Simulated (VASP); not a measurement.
# MnGe (P2_13) in VASP: notebook

Runs on MnGe. Level: PBEsol. Tasks: single point.

All numbers are computed with VASP 6.6.1; they aren't measurements. Logs are shortened: lines on timing, memory, paths and dates and some standing lists are left out, and cuts for length are marked.

### 1 The cell of the first run

Symmetry: P2_13, No. 198, cubic system. Conventional cell: a = 4.680 Å, b = 4.680 Å, c = 4.680 Å, α = 90.00°, β = 90.00°, γ = 90.00°. Mn (site symmetry 3) has 7 Ge at 2.38 to 2.62 Å and 6 Mn at 2.87 Å within 3.1 Å. Within 3.1 Å of Ge (site symmetry 3) lie 7 Mn at 2.38 to 2.62 Å and 6 Ge at 2.90 Å.

### 2 Single point, PBEsol, collinear spin, ferromagnetic start

INCAR reads:

```
PREC     = Accurate       # precision mode
ENCUT    = 520            # plane-wave cutoff, eV
EDIFF    = 1E-6           # SCF threshold, eV
ISMEAR   = 0              # smearing method
SIGMA    = 0.1            # smearing width, eV
LREAL    = F              # projectors in reciprocal space
LASPH    = T              # aspherical terms in the spheres
NELM     = 150            # most SCF steps
ALGO     = Normal         # electronic algorithm
ISIF     = 2              # what is computed and relaxed
LWAVE    = F              # write WAVECAR
LCHARG   = T              # write CHGCAR
ISPIN    = 2              # spin polarisation
MAGMOM   = 2.1 2.1 2.1 2.1 0 0 0 0 # initial moments
LORBIT   = 11             # projections on sites
LMAXMIX  = 4              # l up to which the mixer works
GGA      = PS             # functional
LVHAR    = T            
NBANDS   = 68             # bands
KPAR     = 4
```

KPOINTS reads:

```
Automatic mesh
0
Gamma
  8 8 8
```

POSCAR reads:

```
MnGe
1.0
    4.6796665804      0.0000000000      0.0000000000
    0.0000000000      4.6796665804      0.0000000000
    0.0000000000      0.0000000000      4.6796665804
Mn Ge
4 4
Direct
    0.6374158256      0.1374158256      0.3625841744
    0.1374158256      0.3625841744      0.6374158256
    0.3625841744      0.6374158256      0.1374158256
    0.8625841744      0.8625841744      0.8625841744
    0.3432584307      0.8432584307      0.6567415693
    0.8432584307      0.6567415693      0.3432584307
    0.6567415693      0.3432584307      0.8432584307
    0.1567415693      0.1567415693      0.1567415693
```

Potentials or basis: VASP PAW PBE potentials, release 64 (Mn_pv, Ge_d).

The run is started by

```bash
$ cat potpaw_PBE.64/Mn_pv/POTCAR potpaw_PBE.64/Ge_d/POTCAR > POTCAR
$ mpirun -np 4 vasp_std > vasp.out
```

OUTCAR:

```text
PREC = Accurate
   ENCUT = 520
   EDIFF = 1E-6
   ISMEAR = 0
   LREAL = F
   LASPH = T
   NELM = 150
   ISIF = 2
   ISPIN = 2
   LORBIT = 11
   GGA = PS

 ion  position               nearest neighbor table
   1  0.637  0.137  0.363-   5 2.38   6 2.45   7 2.45   8 2.45   8 2.62   6 2.62   7 2.62   4 2.87
                             2 2.87   4 2.87   3 2.87   3 2.87   2 2.87
   2  0.137  0.363  0.637-   6 2.38   5 2.45   7 2.45   8 2.45   7 2.62   8 2.62   5 2.62   4 2.87
                             1 2.87   3 2.87   4 2.87   3 2.87   1 2.87
   3  0.363  0.637  0.137-   7 2.38   6 2.45   5 2.45   8 2.45   8 2.62   5 2.62   6 2.62   4 2.87
                             1 2.87   2 2.87   1 2.87   4 2.87   2 2.87
   4  0.863  0.863  0.863-   8 2.38   6 2.45   7 2.45   5 2.45   6 2.62   7 2.62   5 2.62   1 2.87
                             2 2.87   2 2.87   3 2.87   3 2.87   1 2.87
   5  0.343  0.843  0.657-   1 2.38   2 2.45   3 2.45   4 2.45   4 2.62   2 2.62   3 2.62   8 2.90
                             6 2.90   8 2.90   6 2.90   7 2.90   7 2.90
   6  0.843  0.657  0.343-   2 2.38   1 2.45   3 2.45   4 2.45   3 2.62   4 2.62   1 2.62   7 2.90
                             7 2.90   5 2.90   5 2.90   8 2.90   8 2.90
   7  0.657  0.343  0.843-   3 2.38   2 2.45   1 2.45   4 2.45   4 2.62   1 2.62   2 2.62   8 2.90
                             6 2.90   6 2.90   8 2.90   5 2.90   5 2.90
   8  0.157  0.157  0.157-   4 2.38   2 2.45   3 2.45   1 2.45   2 2.62   3 2.62   1 2.62   5 2.90
                             7 2.90   5 2.90   7 2.90   6 2.90   6 2.90

  LATTYP: Found a simple cubic cell.
 ALAT       =     4.6796665804

  Lattice vectors:

 A1 = (   4.6796665804,   0.0000000000,   0.0000000000)
 A2 = (   0.0000000000,   4.6796665804,   0.0000000000)
 A3 = (   0.0000000000,   0.0000000000,   4.6796665804)

Analysis of symmetry for initial positions (statically):
=====================================================================
 Subroutine PRICEL returns:
 Original cell was already a primitive cell.

 Routine SETGRP: Setting up the symmetry group for a
 simple cubic supercell.

 Subroutine GETGRP returns: Found 12 space group operations
 (whereof  3 operations were pure point group operations)
 out of a pool of 48 trial point group operations.

The static configuration has the point symmetry C_3 .
 The point group associated with its full space group is T   .

Analysis of symmetry for dynamics (positions and initial velocities):
=====================================================================
 Subroutine PRICEL returns:
 Original cell was already a primitive cell.

 Routine SETGRP: Setting up the symmetry group for a
 simple cubic supercell.

 Subroutine GETGRP returns: Found 12 space group operations
 (whereof  3 operations were pure point group operations)
 out of a pool of 48 trial point group operations.

The dynamic configuration has the point symmetry C_3 .
 The point group associated with its full space group is T   .

Analysis of structural, dynamic, and magnetic symmetry:
=====================================================================
 Subroutine PRICEL returns:
 Original cell was already a primitive cell.

 Routine SETGRP: Setting up the symmetry group for a
 simple cubic supercell.

 Subroutine GETGRP returns: Found 12 space group operations
 (whereof  3 operations were pure point group operations)
 out of a pool of 48 trial point group operations.

The overall configuration has the point symmetry C_3 .
 The point group associated with its full space group is T   .

 Subroutine INISYM returns: Found 12 space group operations
 (whereof  3 operations are pure point group operations),
 and found     1 'primitive' translations

----------------------------------------------------------------------------------------

                                     Primitive cell

  volume of cell :     102.4813

  direct lattice vectors                    reciprocal lattice vectors
     4.679666580  0.000000000  0.000000000     0.213690438  0.000000000  0.000000000
     0.000000000  4.679666580  0.000000000     0.000000000  0.213690438  0.000000000
     0.000000000  0.000000000  4.679666580     0.000000000  0.000000000  0.213690438

  length of vectors
     4.679666580  4.679666580  4.679666580     0.213690438  0.213690438  0.213690438

  position of ions in fractional coordinates (direct lattice)
     0.637415826  0.137415826  0.362584174
     0.137415826  0.362584174  0.637415826
     0.362584174  0.637415826  0.137415826
     0.862584174  0.862584174  0.862584174
     0.343258431  0.843258431  0.656741569
     0.843258431  0.656741569  0.343258431
[... 78 lines left out ...]
   ICHARG =      2    charge: 1-file 2-atom 10-const
   ISPIN  =      2    spin polarized calculation?
   LNONCOLLINEAR =      F non collinear calculations
   LSORBIT =      F    spin-orbit coupling
   LASPH  =      T    aspherical Exc in radial PAW
   ENCUT  =  520.0 eV  38.22 Ry    6.18 a.u.   8.70  8.70  8.70*2*pi/ulx,y,z
   NELM   =    150;   NELMIN=  2; NELMDL= -5     # of ELM steps
   EDIFF  = 0.1E-05   stopping-criterion for ELM
   LREAL  =      F    real-space projection
   EDIFFG = 0.1E-04   stopping-criterion for IOM
   NSW    =      0    number of steps for IOM
   IBRION =     -1    ionic relax: 0-MD 1-quasi-New 2-CG
   NFREE  =      0    steps in history (QN), initial steepest desc. (CG)
   ISIF   =      2    stress and relaxation
   ISYM   =      2    0-nonsym 1-usesym 2-fastsym
   POTIM  = 0.5000    time-step for ionic-motion
   TEBEG  =    0.0;   TEEND  =   0.0 temperature during run
   PSTRESS=    0.0 pullay stress
   NELECT =     108.0000    total number of electrons
   NUPDOWN=      -1.0000    fix difference up-down
   EMIN   =  10.00;   EMAX   =-10.00  energy-range for DOS
   EFERMI =   0.00;   METHOD = LEGACY
   ISMEAR =     0;   SIGMA  =   0.10  broadening in eV -4-tet -1-fermi 0-gaus
   EFERMI_NEDOS =   21; number of points for ismear=-14 and -15
   IALGO  =     38    algorithm
   IMIX   =      4    mixing-type and parameters
     AMIX     =   0.40;   BMIX     =  1.00
     AMIX_MAG =   1.60;   BMIX_MAG =  1.00
  volume/ion in A,a.u.               =      12.81        86.45
  Fermi-wavevector in a.u.,A,eV,Ry     =   1.665973  3.148232 37.762487  2.775464
  Thomas-Fermi vector in A             =   2.752250
   LORBIT       =     11    0 simple, 1 ext, 2 COOP (PROOUT), +10 PAW based schemes
   GGA     = PS    functional components
   LHFCALC =     F    Hartree Fock is set to
   AEXX    =    0.0000 exact exchange contribution
   IVDW    =     0    specifies the selected vdW correction
   LEPSILON=     F    determine dielectric tensor
   LRPA    =     F    only Hartree local field effects (RPA)
 spin polarized calculation
 Gauss-broadening in eV      SIGMA  =   0.10
  energy-cutoff  :      520.00
  volume of cell :      102.48
 maximum number of plane-waves:      2800
   NGX = 17   NGY = 17   NGZ = 17

 number of electron     107.9999886 magnetization       7.4466208

 Free energy of the ion-electron system (eV)
  ---------------------------------------------------
  ext. energy  EPLUGINS =         0.00000000
  ---------------------------------------------------
  free energy    TOTEN  =       -59.98021526 eV

  energy without entropy =      -59.95305666  energy(sigma->0) =      -59.96663596

 E-fermi :   9.6736     XC(G=0): -13.2914

 val. band max:        9.6716722928   @ k =   0.3750   0.3750   0.1250
 cond. band min:       9.6778787493   @ k =   0.2500   0.2500   0.2500
 fundamental gap:      0.0062064565
 Fermi energy:         9.6735874400

 spin component 1

 k-point     1 :       0.0000    0.0000    0.0000
  band No.  band energies     occupation
      1     -38.9897      1.00000
      2     -38.9897      1.00000
      3     -38.9897      1.00000
      4     -38.9480      1.00000
      5     -38.9480      1.00000
      6     -38.9480      1.00000
[... 1645 lines left out ...]
     65      13.2947      0.00000
     66      14.1514      0.00000

 [... further k-points ...]

 spin component 2

 k-point     1 :       0.0000    0.0000    0.0000
  band No.  band energies     occupation
      1     -36.9264      1.00000
      2     -36.9264      1.00000
      3     -36.9264      1.00000
      4     -36.8626      1.00000
      5     -36.8410      1.00000
      6     -36.8410      1.00000
[... 1645 lines left out ...]
     65      14.1966      0.00000
     66      14.8721      0.00000

 [... further k-points ...]

 [bands above 66 left out]

------------------------ aborting loop because EDIFF is reached ----------------------------------------

  FORCE on cell =-STRESS in cart. coord.  units (eV):
  Direction    XX          YY          ZZ          XY          YZ          ZX
  --------------------------------------------------------------------------------------
  -------------------------------------------------------------------------------------
  Total        0.2001536      0.2001536      0.2001536      0.0000000     -0.0000000     -0.0000000
  in kB        3.1291714      3.1291714      3.1291714      0.0000000     -0.0000000     -0.0000000
  external PRESSURE =       3.1291714 kB  Pullay stress =       0.0000000 kB

 VOLUME and BASIS-vectors are now :
 -----------------------------------------------------------------------------
  energy-cutoff  :      520.00
  volume of cell :      102.48
      direct lattice vectors                 reciprocal lattice vectors
     4.679666580  0.000000000  0.000000000     0.213690438  0.000000000  0.000000000
     0.000000000  4.679666580  0.000000000     0.000000000  0.213690438  0.000000000
     0.000000000  0.000000000  4.679666580     0.000000000  0.000000000  0.213690438

 POSITION                                       TOTAL-FORCE (eV/Angst)
 -----------------------------------------------------------------------------------
      2.98289      0.64306      1.69677         0.003369      0.003369     -0.003369
      0.64306      1.69677      2.98289         0.003369     -0.003369      0.003369
      1.69677      2.98289      0.64306        -0.003369      0.003369      0.003369
      4.03661      4.03661      4.03661        -0.003369     -0.003369     -0.003369
      1.60634      3.94617      3.07333         0.000634      0.000634     -0.000634
      3.94617      3.07333      1.60634         0.000634     -0.000634      0.000634
      3.07333      1.60634      3.94617        -0.000634      0.000634      0.000634
      0.73350      0.73350      0.73350        -0.000634     -0.000634     -0.000634
 -----------------------------------------------------------------------------------
    total drift:                               -0.000001      0.000000      0.000000

  FREE ENERGIE OF THE ION-ELECTRON SYSTEM (eV)
  ---------------------------------------------------
  free  energy   TOTEN  =       -59.9802152615 eV

  energy  without entropy=      -59.9530566640  energy(sigma->0) =      -59.96663596

 total charge

# of ion       s       p       d       tot
------------------------------------------
    1        0.300   6.322   5.237  11.859
    2        0.300   6.322   5.237  11.859
    3        0.300   6.322   5.237  11.859
    4        0.300   6.322   5.237  11.859
    5        1.119   1.293  10.115  12.526
    6        1.119   1.293  10.115  12.526
    7        1.119   1.293  10.115  12.526
    8        1.119   1.293  10.115  12.526
--------------------------------------------------
tot          5.678  30.460  61.405  97.542

 magnetization (x)

# of ion       s       p       d       tot
------------------------------------------
    1        0.001   0.004   1.980   1.985
    2        0.001   0.004   1.980   1.985
    3        0.001   0.004   1.980   1.985
    4        0.001   0.004   1.980   1.985
    5       -0.024  -0.096   0.008  -0.112
    6       -0.024  -0.096   0.008  -0.112
    7       -0.024  -0.096   0.008  -0.112
    8       -0.024  -0.096   0.008  -0.112
--------------------------------------------------
tot         -0.094  -0.367   7.954   7.492
```

Wall time 5.2 min (4 MPI ranks of Intel Xeon Platinum 8375C at 2.90GHz (Ice Lake), shared host); peak memory 0.54 GiB.

What came out:

- Free energy: -59.9802 eV
- Pressure: 0.3 GPa
- Largest force: 0.006 eV/Å
- Net moment: 7.45 μB per cell
- Site moments: Mn +1.99; Ge -0.11 μB
- Valence electrons inside the program's atomic spheres: Mn 11.86; Ge 12.53

Forces in eV/Å, atoms in the order of the input:
```
Mn   0.003  0.003 -0.003
Mn   0.003 -0.003  0.003
Mn  -0.003  0.003  0.003
Mn  -0.003 -0.003 -0.003
Ge   0.001  0.001 -0.001
Ge   0.001 -0.001  0.001
Ge  -0.001  0.001  0.001
Ge  -0.001 -0.001 -0.001
```

Levels at points of the mesh, in eV from the Fermi level:
Spin up:
```csv
k point,band 54,band 55,band 56,band 57,band 58,band 59,band 60,band 61,band 62,band 63
"(0.00, 0.00, 0.00)",-0.72,-0.71,-0.71,0.02,0.02,0.02,1.95,1.95,1.95,3.12
"(0.50, 0.00, 0.00)",-0.97,-0.52,-0.52,-0.34,-0.34,1.18,1.18,1.25,1.25,3.86
"(0.50, 0.50, 0.00)",-1.36,-0.92,-0.92,0.17,0.17,0.52,0.52,1.75,1.75,2.47
"(0.50, 0.50, 0.50)",-1.04,-1.04,-1.04,-0.07,-0.07,-0.07,-0.07,4.38,4.38,4.38
```
Spin down:
| k point | band 46 | band 47 | band 48 | band 49 | band 50 | band 51 | band 52 | band 53 | band 54 | band 55 |
| --- | --- | --- | --- | --- | --- | --- | --- | --- | --- | --- |
| (0.00, 0.00, 0.00) | -1.33 | -1.33 | -1.33 | -0.95 | -0.95 | -0.95 | 1.04 | 1.04 | 1.04 | 1.27 |
| (0.50, 0.00, 0.00) | -1.37 | -1.25 | -1.25 | -0.76 | -0.76 | 0.11 | 0.11 | 0.96 | 0.96 | 1.25 |
| (0.50, 0.50, 0.00) | -1.29 | -0.47 | -0.47 | -0.18 | -0.18 | 0.12 | 0.12 | 0.22 | 0.22 | 0.96 |
| (0.50, 0.50, 0.50) | -1.42 | -1.42 | -1.42 | 0.50 | 0.50 | 0.50 | 0.50 | 0.73 | 0.73 | 0.73 |

Caveat: the PAW data sets were made with another functional, which shifts forces and pressure a little.

### 3 Single point, PBEsol, collinear spin, ferromagnetic start (12.04 Å³/atom)

This run uses another cell than the first one, of 12.04 Å³/atom.

INCAR reads:

```
SYSTEM = MnGe
ALGO = Normal
EDIFF = 1E-6
ENCUT = 520
GGA = PS
ISIF = 2
ISMEAR = 0
ISPIN = 2
KPAR = 4
LASPH = .TRUE.
LCHARG = .FALSE.
LMAXMIX = 4
LORBIT = 11
LREAL = .FALSE.
LWAVE = .FALSE.
MAGMOM = 2.1 2.1 2.1 2.1 0 0 0 0
NBANDS = 68
NELM = 150
PREC = Accurate
SIGMA = 0.1
```

KPOINTS reads:

```
k-points
0
G
  8 8 8
  0 0 0
```

POSCAR reads:

```
MnGe
1.0
    4.5841363756      0.0000000000      0.0000000000
    0.0000000000      4.5841363756      0.0000000000
    0.0000000000      0.0000000000      4.5841363756
Mn Ge
4 4
Direct
    0.6367212788      0.1367212788      0.3632787212
    0.1367212788      0.3632787212      0.6367212788
    0.3632787212      0.6367212788      0.1367212788
    0.8632787212      0.8632787212      0.8632787212
    0.3433853078      0.8433853078      0.6566146922
    0.8433853078      0.6566146922      0.3433853078
    0.6566146922      0.3433853078      0.8433853078
    0.1566146922      0.1566146922      0.1566146922
```

Potentials or basis: VASP PAW PBE potentials, release 64 (Mn_pv, Ge_d).

The run is started by

```bash
$ cat potpaw_PBE.64/Mn_pv/POTCAR potpaw_PBE.64/Ge_d/POTCAR > POTCAR
$ mpirun -np 4 vasp_std > vasp.out
```

Run time: 4 min. Hardware: 4 MPI ranks of Oxide Virtual Turin-like, shared host; peak memory 0.49 GiB.

The run converged. Its results:

* Free energy: -59.8387 eV
* Pressure: 7.2 GPa
* Largest force: 0.014 eV/Å
* Net moment: 4.06 μB per cell
* Site moments: Mn +1.08; Ge -0.06 μB
* Valence electrons inside the program's atomic spheres: Mn 11.98; Ge 12.61

Forces in eV/Å, atoms in the order of the input:
```
Mn   0.008  0.008 -0.008
Mn   0.008 -0.008  0.008
Mn  -0.008  0.008  0.008
Mn  -0.008 -0.008 -0.008
Ge  -0.001 -0.001  0.001
Ge  -0.001  0.001 -0.001
Ge   0.001 -0.001 -0.001
Ge   0.001  0.001  0.001
```

Levels at points of the mesh, in eV from the Fermi level:
Spin up:
| k point | band 54 | band 55 | band 56 | band 57 | band 58 | band 59 |
| --- | --- | --- | --- | --- | --- | --- |
| (0.00, 0.00, 0.00) | -0.40 | -0.39 | -0.39 | 0.50 | 0.50 | 0.50 |
| (0.50, 0.00, 0.00) | -0.67 | -0.17 | -0.17 | 0.10 | 0.10 | 1.68 |
| (0.50, 0.50, 0.00) | -1.10 | -0.62 | -0.62 | 0.58 | 0.58 | 0.97 |
| (0.50, 0.50, 0.50) | -0.70 | -0.70 | -0.70 | 0.37 | 0.37 | 0.37 |
Spin down:
| k point | band 50 | band 51 | band 52 | band 53 | band 54 | band 55 |
| --- | --- | --- | --- | --- | --- | --- |
| (0.00, 0.00, 0.00) | -1.29 | -1.29 | 0.64 | 0.64 | 0.64 | 0.87 |
| (0.50, 0.00, 0.00) | -1.20 | -0.39 | -0.39 | 0.54 | 0.54 | 0.81 |
| (0.50, 0.50, 0.00) | -0.64 | -0.41 | -0.41 | -0.27 | -0.27 | 0.54 |
| (0.50, 0.50, 0.50) | 0.08 | 0.08 | 0.08 | 0.27 | 0.27 | 0.27 |

Caveat: the cell stands under pressure; the PAW data sets were made with another functional, which shifts forces and pressure a little.
